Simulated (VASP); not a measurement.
# Rh (I4/mmm) in VASP: single point with PBE

Aim: the single point of Rh with PBE.

Everything below comes from runs of VASP 6.6.1. Logs are shortened: lines on timing, memory, paths and dates and some standing lists are left out, and cuts for length are marked.

## Step 1: The structure

The structure is tetragonal, space group I4/mmm (No. 139). Conventional cell: a = 2.583 Å, b = 2.583 Å, c = 4.099 Å, α = 90.00°, β = 90.00°, γ = 90.00°. Around Rh (site symmetry 4/mmm) lie 12 Rh at 2.58 to 2.75 Å.

This isn't the form of Rh at room conditions, which is fcc.

## Step 2: Single point, PBE, non-collinear spin, zero start, spin-orbit coupling

Contents of INCAR:

```
SYSTEM = Rh
PREC = Accurate
ENCUT = 520
EDIFF = 1E-6
ISMEAR = -1
SIGMA = 0.05
LREAL = .FALSE.
LASPH = .TRUE.
NELM = 150
ALGO = Normal
ISIF = 2
LWAVE = .FALSE.
LCHARG = .FALSE.
MAGMOM = 0 0 0
LORBIT = 11
LSORBIT = .TRUE.
GGA_COMPAT = .FALSE.
LORBMOM = .TRUE.
LMAXMIX = 4
GGA = PE
NBANDS = 26
```

Contents of KPOINTS:

```
Automatic mesh
0
G
  9 9 9
  0 0 0
```

Contents of POSCAR:

```
Rh
1.0
    0.0000000000      1.8262070100      2.0496780000
    1.8262070100      0.0000000000      2.0496780000
    1.8262070100      1.8262070100      0.0000000000
Rh
1
Direct
    0.0000000000      0.0000000000      0.0000000000
```

Potentials or basis: VASP PAW PBE potentials, release 64 (Rh_pv).

Launch:

```bash
> cat potpaw_PBE.64/Rh_pv/POTCAR > POTCAR
> mpirun -np 1 vasp_ncl > vasp.out
```

OUTCAR:

```text
SYSTEM = Rh
   PREC = Accurate
   ENCUT = 520
   EDIFF = 1E-6
   ISMEAR = -1
   LREAL = .FALSE.
   LASPH = .TRUE.
   NELM = 150
   ISIF = 2
   LORBIT = 11
   LSORBIT = .TRUE.
   GGA = PE

 ion  position               nearest neighbor table
   1  0.000  0.000  0.000-

  LATTYP: Found a body centered tetragonal cell.
 ALAT       =     2.5826467212
 C/A-ratio  =     1.5872693568

  Lattice vectors:

 A1 = (  -1.8262070100,   0.0000000000,   2.0496780000)
 A2 = (   1.8262070100,   0.0000000000,   2.0496780000)
 A3 = (   0.0000000000,   1.8262070100,  -2.0496780000)

Analysis of symmetry for initial positions (statically):
=====================================================================
 Subroutine PRICEL returns:
 Original cell was already a primitive cell.

 Routine SETGRP: Setting up the symmetry group for a
 body centered tetragonal supercell.

 Subroutine GETGRP returns: Found 16 space group operations
 (whereof 16 operations were pure point group operations)
 out of a pool of 16 trial point group operations.

The static configuration has the point symmetry D_4h.

Analysis of symmetry for dynamics (positions and initial velocities):
=====================================================================
 Subroutine PRICEL returns:
 Original cell was already a primitive cell.

 Routine SETGRP: Setting up the symmetry group for a
 body centered tetragonal supercell.

 Subroutine GETGRP returns: Found 16 space group operations
 (whereof 16 operations were pure point group operations)
 out of a pool of 16 trial point group operations.

The dynamic configuration has the point symmetry D_4h.

Analysis of structural, dynamic, and magnetic symmetry:
=====================================================================
 Subroutine PRICEL returns:
 Original cell was already a primitive cell.

 Routine SETGRP: Setting up the symmetry group for a
 body centered tetragonal supercell.

 Subroutine GETGRP returns: Found 16 space group operations
 (whereof 16 operations were pure point group operations)
 out of a pool of 16 trial point group operations.

The overall configuration has the point symmetry D_4h.

 Subroutine INISYM returns: Found 16 space group operations
 (whereof 16 operations are pure point group operations),
 and found     1 'primitive' translations

----------------------------------------------------------------------------------------

                                     Primitive cell

  volume of cell :      13.6715

  direct lattice vectors                    reciprocal lattice vectors
     0.000000000  1.826207010  2.049678000    -0.273791524  0.273791524  0.243940756
     1.826207010  0.000000000  2.049678000     0.273791524 -0.273791524  0.243940756
     1.826207010  1.826207010  0.000000000     0.273791524  0.273791524 -0.243940756

  length of vectors
     2.745216193  2.745216193  2.582646721     0.457635979  0.457635979  0.457635979

  position of ions in fractional coordinates (direct lattice)
     0.000000000  0.000000000  0.000000000

  ion indices of the primitive-cell ions
   primitive index   ion index
                 1           1

----------------------------------------------------------------------------------------

 KPOINTS: Automatic mesh

Automatic generation of k-mesh.
 Grid dimensions read from file:
 generate k-points for:    9    9    9

 Generating k-lattice:

  Cartesian coordinates                     Fractional coordinates (reciprocal lattice)
    -0.030421280  0.030421280  0.027104528     0.111111111  0.000000000  0.000000000
     0.030421280 -0.030421280  0.027104528     0.000000000  0.111111111  0.000000000
     0.030421280  0.030421280 -0.027104528     0.000000000  0.000000000  0.111111111

  Length of vectors
     0.050848442  0.050848442  0.050848442

[... 48 lines left out ...]
   LNONCOLLINEAR =      T non collinear calculations
   LSORBIT =      T    spin-orbit coupling
   LASPH  =      T    aspherical Exc in radial PAW
   ENCUT  =  520.0 eV  38.22 Ry    6.18 a.u.   5.10  5.10  4.80*2*pi/ulx,y,z
   NELM   =    150;   NELMIN=  2; NELMDL= -5     # of ELM steps
   EDIFF  = 0.1E-05   stopping-criterion for ELM
   LREAL  =      F    real-space projection
   EDIFFG = 0.1E-04   stopping-criterion for IOM
   NSW    =      0    number of steps for IOM
   IBRION =     -1    ionic relax: 0-MD 1-quasi-New 2-CG
   NFREE  =      0    steps in history (QN), initial steepest desc. (CG)
   ISIF   =      2    stress and relaxation
   ISYM   =      2    0-nonsym 1-usesym 2-fastsym
   POTIM  = 0.5000    time-step for ionic-motion
   TEBEG  =    0.0;   TEEND  =   0.0 temperature during run
   PSTRESS=    0.0 pullay stress
   NELECT =      15.0000    total number of electrons
   NUPDOWN=      -1.0000    fix difference up-down
   EMIN   =  10.00;   EMAX   =-10.00  energy-range for DOS
   EFERMI =   0.00;   METHOD = LEGACY
   ISMEAR =    -1;   SIGMA  =   0.05  broadening in eV -4-tet -1-fermi 0-gaus
   EFERMI_NEDOS =   21; number of points for ismear=-14 and -15
   IALGO  =     38    algorithm
   IMIX   =      4    mixing-type and parameters
     AMIX     =   0.40;   BMIX     =  1.00
     AMIX_MAG =   1.60;   BMIX_MAG =  1.00
  volume/ion in A,a.u.               =      13.67        92.26
  Fermi-wavevector in a.u.,A,eV,Ry     =   1.688496  3.190795 38.790465  2.851019
  Thomas-Fermi vector in A             =   2.770792
   LORBIT       =     11    0 simple, 1 ext, 2 COOP (PROOUT), +10 PAW based schemes
   GGA     = PE    functional components
   LHFCALC =     F    Hartree Fock is set to
   AEXX    =    0.0000 exact exchange contribution
   IVDW    =     0    specifies the selected vdW correction
   LEPSILON=     F    determine dielectric tensor
   LRPA    =     F    only Hartree local field effects (RPA)
  energy-cutoff  :      520.00
  volume of cell :       13.67
 maximum number of plane-waves:       758
   NGX = 11   NGY = 11   NGZ =  9

 number of electron      15.0000000 magnetization       0.0000000      0.0000000      0.0000000

 number of electron      15.0000006 magnetization      -0.0000000      0.0000000      0.0000000

 number of electron      15.0000006 magnetization      -0.0000000      0.0000000     -0.0000000

 Free energy of the ion-electron system (eV)
  ---------------------------------------------------
  ext. energy  EPLUGINS =         0.00000000
  ---------------------------------------------------
  free energy    TOTEN  =        -7.29969022 eV

  energy without entropy =       -7.29032437  energy(sigma->0) =       -7.29500729

 E-fermi :  11.9723     XC(G=0): -14.0602

 val. band max:       11.9292530330   @ k =   0.4444   0.3333   0.0000
 cond. band min:      11.9942759858   @ k =  -0.1111   0.4444   0.3333
 fundamental gap:      0.0650229528
 Fermi energy:        11.9722846150

 k-point     1 :       0.0000    0.0000    0.0000
  band No.  band energies     occupation
      1     -36.9285      1.00000
      2     -36.9285      1.00000
      3     -33.1012      1.00000
      4     -33.1012      1.00000
      5     -33.0497      1.00000
      6     -33.0497      1.00000
[... 685 lines left out ...]
     25      32.5911      0.00000
     26      32.5911      0.00000

 [... further k-points ...]

------------------------ aborting loop because EDIFF is reached ----------------------------------------

  FORCE on cell =-STRESS in cart. coord.  units (eV):
  Direction    XX          YY          ZZ          XY          YZ          ZX
  --------------------------------------------------------------------------------------
  -------------------------------------------------------------------------------------
  Total        1.7928836      1.7928836     -0.8817732      0.0000000      0.0000000      0.0000000
  in kB      210.1101438    210.1101438   -103.3360475      0.0000000      0.0000000      0.0000000
  external PRESSURE =     105.6280800 kB  Pullay stress =       0.0000000 kB

 VOLUME and BASIS-vectors are now :
 -----------------------------------------------------------------------------
  energy-cutoff  :      520.00
  volume of cell :       13.67
      direct lattice vectors                 reciprocal lattice vectors
     0.000000000  1.826207010  2.049678000    -0.273791524  0.273791524  0.243940756
     1.826207010  0.000000000  2.049678000     0.273791524 -0.273791524  0.243940756
     1.826207010  1.826207010  0.000000000     0.273791524  0.273791524 -0.243940756

 POSITION                                       TOTAL-FORCE (eV/Angst)
 -----------------------------------------------------------------------------------
      0.00000      0.00000      0.00000         0.000000     -0.000000      0.000000
 -----------------------------------------------------------------------------------
    total drift:                                0.000000     -0.000000      0.000000

  FREE ENERGIE OF THE ION-ELECTRON SYSTEM (eV)
  ---------------------------------------------------
  free  energy   TOTEN  =        -7.2996902192 eV

  energy  without entropy=       -7.2903243652  energy(sigma->0) =       -7.29500729

 orbital moment (x)

 # of ion     p       d       tot
 ----------------------------------------
  1        -0.000   0.000   0.000
 ----------------------------------------
           -0.000   0.000   0.000

 orbital moment (y)

 # of ion     p       d       tot
 ----------------------------------------
  1         0.000   0.000   0.000
 ----------------------------------------
            0.000   0.000   0.000

 orbital moment (z)

 # of ion     p       d       tot
 ----------------------------------------
  1         0.000   0.000   0.000
 ----------------------------------------
            0.000   0.000   0.000

 Spin-Orbit-Coupling matrix elements

 Ion:    1  E_soc:     -0.3152202
 l=   1
     0.0000000    -0.0413675    -0.0415559
    -0.0413675     0.0000000    -0.0413675
    -0.0415559    -0.0413675     0.0000000
 l=   2
     0.0000000    -0.0016308     0.0000000    -0.0016308    -0.0088954
    -0.0016308     0.0000000    -0.0071010    -0.0017588    -0.0026007
     0.0000000    -0.0071010     0.0000000    -0.0071010     0.0000000
    -0.0016308    -0.0017588    -0.0071010     0.0000000    -0.0026007
    -0.0088954    -0.0026007     0.0000000    -0.0026007     0.0000000
 l=   3
     0.0000000     0.0000000     0.0000000     0.0000000     0.0000000     0.0000000     0.0000000
     0.0000000     0.0000000     0.0000000     0.0000000     0.0000000     0.0000000     0.0000000
     0.0000000     0.0000000     0.0000000     0.0000000     0.0000000     0.0000000     0.0000000
     0.0000000     0.0000000     0.0000000     0.0000000     0.0000000     0.0000000     0.0000000
     0.0000000     0.0000000     0.0000000     0.0000000     0.0000000     0.0000000     0.0000000
     0.0000000     0.0000000     0.0000000     0.0000000     0.0000000     0.0000000     0.0000000
     0.0000000     0.0000000     0.0000000     0.0000000     0.0000000     0.0000000     0.0000000

 total charge

# of ion       s       p       d       tot
------------------------------------------
    1        0.415   6.303   7.096  13.813

 magnetization (x)

# of ion       s       p       d       tot
------------------------------------------
    1        0.000   0.000   0.000   0.000

 magnetization (y)

# of ion       s       p       d       tot
------------------------------------------
    1       -0.000  -0.000   0.000   0.000

 magnetization (z)

# of ion       s       p       d       tot
------------------------------------------
    1       -0.000   0.000   0.000   0.000
```

It took 31 s on 1 thread of Intel Xeon Platinum 8375C at 2.90GHz (Ice Lake), shared host; peak memory 0.18 GiB.

Results:

| Item | Value |
| --- | --- |
| Free energy | -7.2997 eV |
| Pressure | 10.6 GPa |
| Net moment | 0.00 μB per cell |
| Valence electrons inside the program's atomic spheres | Rh 13.81 |

Moments on the atoms (μB; x, y, z):
```
Rh  0.00 0.00 0.00
```
